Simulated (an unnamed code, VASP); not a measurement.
# Ta6S (C2/c): VASP beside the unnamed code

Wanted: the spread between two codes on one cell, functional and k mesh. Of the first pair: The structure shown is the start of the unnamed-code relaxation below; VASP solves that cell, so the two are compared at the walk's first step.

Program: the unnamed code. Level of theory: plane waves, with VASP 6.6.1 beside it; PBE. Results are calculated unless marked as measured.

### Step 1. The structure

Symmetry: C2/c, No. 15, monoclinic system. The conventional cell has a = 14.214 Å, b = 5.282 Å, c = 14.840 Å, α = 90.00°, β = 118.07°, γ = 90.00°. Ta has 1 S at 2.54 Å nearest. Ta has 2 S at 2.45 to 2.56 Å nearest. Nearest to Ta lie 1 S at 2.50 Å. Nearest to Ta lie 2 S at 2.47 to 2.48 Å. Ta has 1 S at 2.48 Å and 1 Ta at 2.72 Å nearest. Nearest to Ta lie 2 Ta at 2.64 Å. Farther neighbours and most contacts between anions are not listed.

### Step 2. The unnamed code: relaxation, PBE

The unnamed code runs on its default PAW (the set named soft_2) files.

The two programs are compared at the cell with which this relaxation starts, whose forces are those of its first step.

Input file input.yaml:

```yaml
crystal:
  lattice:
    - [7.1067722, -2.6408869, 0.0]
    - [7.1067722, 2.6408869, 0.0]
    - [-6.9827281, 0.0, 13.0946352]
  atoms:
    - { symbol: Ta, position: [0.67994962, 0.99846121, 0.95402317] }
    - { symbol: Ta, position: [0.00153879, 0.32005038, 0.54597683] }
    - { symbol: Ta, position: [0.32005038, 0.00153879, 0.04597683] }
    - { symbol: Ta, position: [0.99846121, 0.67994962, 0.45402317] }
    - { symbol: Ta, position: [0.27443446, 0.59926367, 0.90557664] }
    - { symbol: Ta, position: [0.40073633, 0.72556554, 0.59442336] }
    - { symbol: Ta, position: [0.72556554, 0.40073633, 0.09442336] }
    - { symbol: Ta, position: [0.59926367, 0.27443446, 0.40557664] }
    - { symbol: Ta, position: [0.8892884, 0.18361708, 0.67428851] }
    - { symbol: Ta, position: [0.81638292, 0.1107116, 0.82571149] }
    - { symbol: Ta, position: [0.1107116, 0.81638292, 0.32571149] }
    - { symbol: Ta, position: [0.18361708, 0.8892884, 0.17428851] }
    - { symbol: Ta, position: [0.06386694, 0.35831434, 0.89677341] }
    - { symbol: Ta, position: [0.64168566, 0.93613306, 0.60322659] }
    - { symbol: Ta, position: [0.93613306, 0.64168566, 0.10322659] }
    - { symbol: Ta, position: [0.35831434, 0.06386694, 0.39677341] }
    - { symbol: Ta, position: [0.42576526, 0.78653563, 0.81734087] }
    - { symbol: Ta, position: [0.21346437, 0.57423474, 0.68265913] }
    - { symbol: Ta, position: [0.57423474, 0.21346437, 0.18265913] }
    - { symbol: Ta, position: [0.78653563, 0.42576526, 0.31734087] }
    - { symbol: Ta, position: [0.65477798, 0.84089533, 0.25180634] }
    - { symbol: Ta, position: [0.15910467, 0.34522202, 0.24819366] }
    - { symbol: Ta, position: [0.34522202, 0.15910467, 0.74819366] }
    - { symbol: Ta, position: [0.84089533, 0.65477798, 0.75180634] }
    - { symbol: S, position: [0.30490278, 0.47757285, 0.04355577] }
    - { symbol: S, position: [0.52242715, 0.69509722, 0.45644423] }
    - { symbol: S, position: [0.69509722, 0.52242715, 0.95644423] }
    - { symbol: S, position: [0.47757285, 0.30490278, 0.54355577] }
basis:
  ecutwfc: 420
  xc_grid: 2
hamiltonian:
  xc: pbe
kpoints:
  mp_grid: { grid: [8, 8, 3] }
scf:
  occupations: { method: fermi_dirac, width: 0.05 }
  max_iter: 150
output:
  forces: true
  stress: true
relax:
  f_tol: 0.01
  max_steps: 60
  cell: {}
checkpoint:
  write: "../pbe.run"
  compress: false
  write_wavefunctions: false
  write_every: 100000
```

Launch:

```sh
$ dft run input.yaml --threads 4 --pin off --max-ram 5652MiB --backend cpu --events-out ev --progress --plain --runs-dir out
```

Numbers of over 12 decimals in the logs are rounded to 6 here.

Output:

```text
Engine: dft, aarch64-unknown-linux-gnu
Pseudopotentials: kind: paw
Pseudopotential: Ta, paw, valence charge 13, recommended cutoff 420 eV (normal), Ta.paw
Pseudopotential: S, paw, valence charge 6, recommended cutoff 420 eV (normal), S.paw
Functional definition: PBE
  parameter kappa = 0.804
  parameter beta = 0.066725
  exchange = pbe_x(kappa = kappa, mu = beta*pi^2/3)
  correlation = pbe_c(beta = beta)
Crystal: 28 atoms, lattice volume = 491.525 Å³
Basis set: ecut = 420 eV, 9629 PW (Γ), exchange–correlation on 108×108×200 points (8 copies of the dense FFT grid, shifted against one another)
Bands: 202, of which v1, the nominal top of the filled ones, is band 168 counted from 1 (167 counted from 0)
Symmetry: 4 space group operations
Space group: C2/c (ITA 15), of the structure as read, at distance tolerance 7.9e-5 Å
k-points: 57 of 192
Non-local potential: Ta, projectors of the file, l = 0: 3, l = 1: 2, l = 2: 2, l = 3: 1
Non-local potential: S, projectors of the file, l = 0: 2, l = 1: 2, l = 2: 2
PAW form: soft (Blöchl's): semilocal exchange-correlation on the pseudo side does not see the compensation charge
PAW one-centre angular grid: Ta, 590 points (default); XC on 64 Gauss nodes
PAW one-centre angular grid: S, 110 points (default); XC on 64 Gauss nodes
Initial density: superposition of atomic densities (neutral atoms: chi_scale 0, normalization atom), corrected by the library's trained network
Initial wavefunctions: pseudopotential atomic-orbital guess
Functional: x = pbe(κ = 0.804, μ = 0.219515), c = pbe(β = 0.066725)
SCF iter   1: F=—  HF=-241990.144852 eV  |F-HF|=—  |Δ(HF+E_count)|=         —  Δρ=7.31e-3  dr2=7.24e-1  ethr=1.77e-3  ⟨swp⟩=6.6  Hψ=45644  notcnv=0  defer=418
preconditioner: auto → Kerker (q_TF=auto, 2.561 Å⁻¹)  [metal: Δε(μ)=0.001 eV  Ē_g=5.341 eV  σ=0.050 eV  W_gap=0.01  n_scr=134 (ndim 8)  ℏωp=20.1 eV  f_vac=0.000  D(μ)=16.98/eV (n_scr^D=112)]
SCF iter   2: F=—  HF=-241990.064648 eV  |F-HF|=—  |Δ(HF+E_count)|=   8.02e-2  Δρ=3.39e-3  dr2=6.95e-2  ethr=2.16e-4  ⟨swp⟩=2.0  Hψ=13586  notcnv=0  defer=580
SCF iter   3: F=—  HF=-241990.056681 eV  |F-HF|=—  |Δ(HF+E_count)|=   7.97e-3  Δρ=1.51e-3  dr2=1.50e-2  ethr=2.07e-5  ⟨swp⟩=2.0  Hψ=13551  notcnv=0  defer=580
SCF iter   4: F=—  HF=-241990.054386 eV  |F-HF|=—  |Δ(HF+E_count)|=   2.30e-3  Δρ=3.15e-4  dr2=1.56e-3  ethr=4.47e-6  ⟨swp⟩=2.0  Hψ=14402  notcnv=0  defer=580
SCF iter   5: F=—  HF=-241990.054222 eV  |F-HF|=—  |Δ(HF+E_count)|=   1.64e-4  Δρ=1.19e-4  dr2=9.87e-5  ethr=4.63e-7  ⟨swp⟩=2.0  Hψ=14081  notcnv=0  defer=580
SCF iter   6: F=—  HF=-241990.054541 eV  |F-HF|=—  |Δ(HF+E_count)|=   3.19e-4  Δρ=3.40e-5  dr2=1.38e-5  ethr=2.94e-8  ⟨swp⟩=2.0  Hψ=14866  notcnv=0  defer=650
SCF iter   7: F=—  HF=-241990.054539 eV  |F-HF|=—  |Δ(HF+E_count)|=   1.77e-6  Δρ=1.21e-5  dr2=1.91e-6  ethr=4.12e-9  ⟨swp⟩=2.0  Hψ=14515  notcnv=0  defer=662
SCF iter   8: F=—  HF=-241990.054539 eV  |F-HF|=—  |Δ(HF+E_count)|=   2.60e-7  Δρ=4.02e-6  dr2=1.71e-7  ethr=5.69e-10  ⟨swp⟩=2.0  Hψ=14134  notcnv=0  defer=676
SCF iter   9: F=-241990.054539 eV  HF=-241990.054539 eV  |F-HF|=1.02e-8  |Δ(HF+E_count)|=   2.42e-8  Δρ=1.08e-6  dr2=1.40e-8  ethr=2.98e-11  ⟨swp⟩=4.0  Hψ=33385  notcnv=0
SCF 1 converged in 9 iterations: F = -241990.054539 eV  dr2 = 1.40e-8
  greatest PAW one-centre occupation: 1.000 electrons in one spin orbital (limit 2), on the Ta atom at site 23 (counted from 0), in its partial waves of l = 0
relax step   1: F+E_penalty+E_count = -241990.05453905 eV  Δ(F+E_penalty+E_count) = +0.000e0 eV  max|allowed force component| = 8.234e-2 eV/Å  Δτ_max = 0.0000 Å  P = +1.984 GPa  Ω = 491.525 Å³  (9 SCF iters, dr2 threshold 1.00e-7 eV, accepted)
[...]
relax step   5: F+E_penalty+E_count = -241990.08659848 eV  Δ(F+E_penalty+E_count) = -2.481e-4 eV  max|allowed force component| = 4.801e-3 eV/Å  Δτ_max = 0.0046 Å  P = -0.000 GPa  Ω = 496.122 Å³  energy of the carried Pulay correction = -1.666e-3 eV  (6 SCF iters, dr2 threshold 1.63e-8 eV, accepted)
[...]
relax step   6: F+E_penalty+E_count = -241990.08832530 eV  Δ(F+E_penalty+E_count) = -1.727e-3 eV  max|allowed force component| = 4.795e-3 eV/Å  Δτ_max = 0.0000 Å  P = +0.004 GPa  Ω = 496.122 Å³  stress off target by 3.39e-2 GPa  SCF on the basis re-selected at this cell (its energy is not comparable with the rows above)  (5 SCF iters)
basis re-selected at this cell: Δ(F+E_penalty+E_count) = -1.727e-3 eV, ΔP = +0.004 GPa vs the last step (what re-selecting the basis moved, of the pressure what is left beyond the Pulay correction that the steps carried, after the strain that the cell walked since its last selection, with what the two solves' SCF thresholds leave and, on support functions, any second-order correction that the steps lacked; it is no m [...]
SCF converged after 5 iterations
Free energy (F): -241990.088325 eV
Harris-Foulkes:  -241990.088325 eV  (|F-HF|=1.75e-10)
Internal energy: -241989.945491 eV  (E = F + TS)
E sigma→0 (E₀):  -241990.016908 eV
Entropy (-TS):   -0.142835 eV (-5.101 meV/atom)
Fermi energy:    17.936343 eV
--- Per-component energies (eV) ---
  E_band       = -2655.051558
  E_kinetic    = 9216.042180
  E_local      = -14540.018302  (includes V_loc(G=0)·N_el)
  E_nonlocal   = 452.179165
  E_hartree    = 5100.221716
  E_xc         = -5637.218169
  E_vxc        = -5255.119175  (∫ρ·V_xc dr)
  E_paw        = -203917.792371  (= ΣΔE_a)
  E_vpaw       = -2728.582341  (= ΣTr[D̂ρ^β])
  E_aug_tail   = 0.003614  (compensation charges beyond the density's cutoff)
  E_ewald      = -32663.363324
  E_smearing   = -0.142835  (= −TS)
  E_closure    = 0.000000  (closes the sum)
  Σ components = -241990.088325   (vs F -241990.088325, Δ=0.00e0)
--- Forces (eV/Å), atoms counted from 1 ---
  atom   1  Ta     0.00143603     0.00374449     0.00275901
  atom   2  Ta    -0.00143603     0.00374449    -0.00275901
  atom   3  Ta    -0.00143603    -0.00374449    -0.00275901
  atom   4  Ta     0.00143603    -0.00374449     0.00275901
  atom   5  Ta     0.00202846    -0.00177459    -0.00394157
  atom   6  Ta    -0.00202846    -0.00177459     0.00394157
  atom   7  Ta    -0.00202846     0.00177459     0.00394157
  atom   8  Ta     0.00202846     0.00177459    -0.00394157
  atom   9  Ta    -0.00026411     0.00096582     0.00353954
  atom  10  Ta     0.00026411     0.00096582    -0.00353954
  atom  11  Ta     0.00026411    -0.00096582    -0.00353954
  atom  12  Ta    -0.00026411    -0.00096582     0.00353954
  atom  13  Ta    -0.00479463     0.00325629    -0.00069618
  atom  14  Ta     0.00479463     0.00325629     0.00069618
  atom  15  Ta     0.00479463    -0.00325629     0.00069618
  atom  16  Ta    -0.00479463    -0.00325629    -0.00069618
  atom  17  Ta    -0.00106570     0.00053247     0.00138735
  atom  18  Ta     0.00106570     0.00053247    -0.00138735
  atom  19  Ta     0.00106570    -0.00053247    -0.00138735
  atom  20  Ta    -0.00106570    -0.00053247     0.00138735
  atom  21  Ta     0.00006376    -0.00049798    -0.00170634
  atom  22  Ta    -0.00006376    -0.00049798     0.00170634
  atom  23  Ta    -0.00006376     0.00049798     0.00170634
  atom  24  Ta     0.00006376     0.00049798    -0.00170634
  atom  25  S     -0.00168609    -0.00143740    -0.00158486
  atom  26  S      0.00168609    -0.00143740     0.00158486
  atom  27  S      0.00168609     0.00143740     0.00158486
  atom  28  S     -0.00168609     0.00143740    -0.00158486
  max |Σ_I F_I| component: 1.52e-18 eV/Å
--- Stress (GPa, compression-positive) ---
       -0.015546      -0.000000       0.004626
       -0.000000      -0.006456      -0.000000
        0.004626      -0.000000       0.033515
  P = ⅓ Tr σ = 0.0038 GPa (0.038 kbar)
--- Relaxed structure (5 steps of the walk, 4 accepted, 1 SCFs on fresh bases) ---
  F+E_penalty+E_count = -241990.08832530 eV   max|allowed force component| = 4.795e-3 eV/Å   (the final SCF, on the basis selected at the relaxed cell)
  cell:  # Å, volume = 496.1218 Å³
    - [7.117555, -2.654402, -0.00311285]
    - [7.117555, 2.654402, -0.00311285]
    - [-6.999059, -1.1692941187607106e-17, 13.132943]
  atoms:
    - { symbol: Ta, position: [0.679601, 0.998331, 0.954139] }
    - { symbol: Ta, position: [0.00166886, 0.320399, 0.545861] }
    - { symbol: Ta, position: [0.320399, 0.00166886, 0.045861] }
    - { symbol: Ta, position: [0.998331, 0.679601, 0.454139] }
    - { symbol: Ta, position: [0.273010, 0.600900, 0.905903] }
    - { symbol: Ta, position: [0.399100, 0.726990, 0.594097] }
    - { symbol: Ta, position: [0.726990, 0.399100, 0.094097] }
    - { symbol: Ta, position: [0.600900, 0.273010, 0.405903] }
    - { symbol: Ta, position: [0.888515, 0.183168, 0.673855] }
    - { symbol: Ta, position: [0.816832, 0.111485, 0.826145] }
    - { symbol: Ta, position: [0.111485, 0.816832, 0.326145] }
    - { symbol: Ta, position: [0.183168, 0.888515, 0.173855] }
    - { symbol: Ta, position: [0.062594, 0.359175, 0.896877] }
    - { symbol: Ta, position: [0.640825, 0.937406, 0.603123] }
    - { symbol: Ta, position: [0.937406, 0.640825, 0.103123] }
    - { symbol: Ta, position: [0.359175, 0.062594, 0.396877] }
    - { symbol: Ta, position: [0.424151, 0.787757, 0.817384] }
    - { symbol: Ta, position: [0.212243, 0.575849, 0.682616] }
    - { symbol: Ta, position: [0.575849, 0.212243, 0.182616] }
    - { symbol: Ta, position: [0.787757, 0.424151, 0.317384] }
    - { symbol: Ta, position: [0.655749, 0.839679, 0.251767] }
    - { symbol: Ta, position: [0.160321, 0.344251, 0.248233] }
    - { symbol: Ta, position: [0.344251, 0.160321, 0.748233] }
    - { symbol: Ta, position: [0.839679, 0.655749, 0.751767] }
    - { symbol: S, position: [0.306377, 0.475534, 0.043545] }
    - { symbol: S, position: [0.524466, 0.693623, 0.456455] }
    - { symbol: S, position: [0.693623, 0.524466, 0.956455] }
    - { symbol: S, position: [0.475534, 0.306377, 0.543545] }
```

Wall time 9.9 min (4 threads of Arm Neoverse V2, shared host).

Reading the cycles: dr2 is the Hartree energy of the density residual (eV), the measure of convergence; HF is the Harris–Foulkes estimate of the energy, which meets the free energy F at convergence.

(Continued in part 2 of 3.)

[Lines on the potential files, build, host, timing and source positions are cut from VASP's logs without a mark.]

[Logs are printed without paths, hosts, clocks, repeated set-up lines and the standing remarks that a program may print on its own settings, such as how far it seeks lower states.]

[Hosts, paths, dates, database ids (printed as entryN), source tags and the programs' standing remarks are cut or masked in the printed files.]

[VASP runs that did not converge can be left out without a line of their own.]
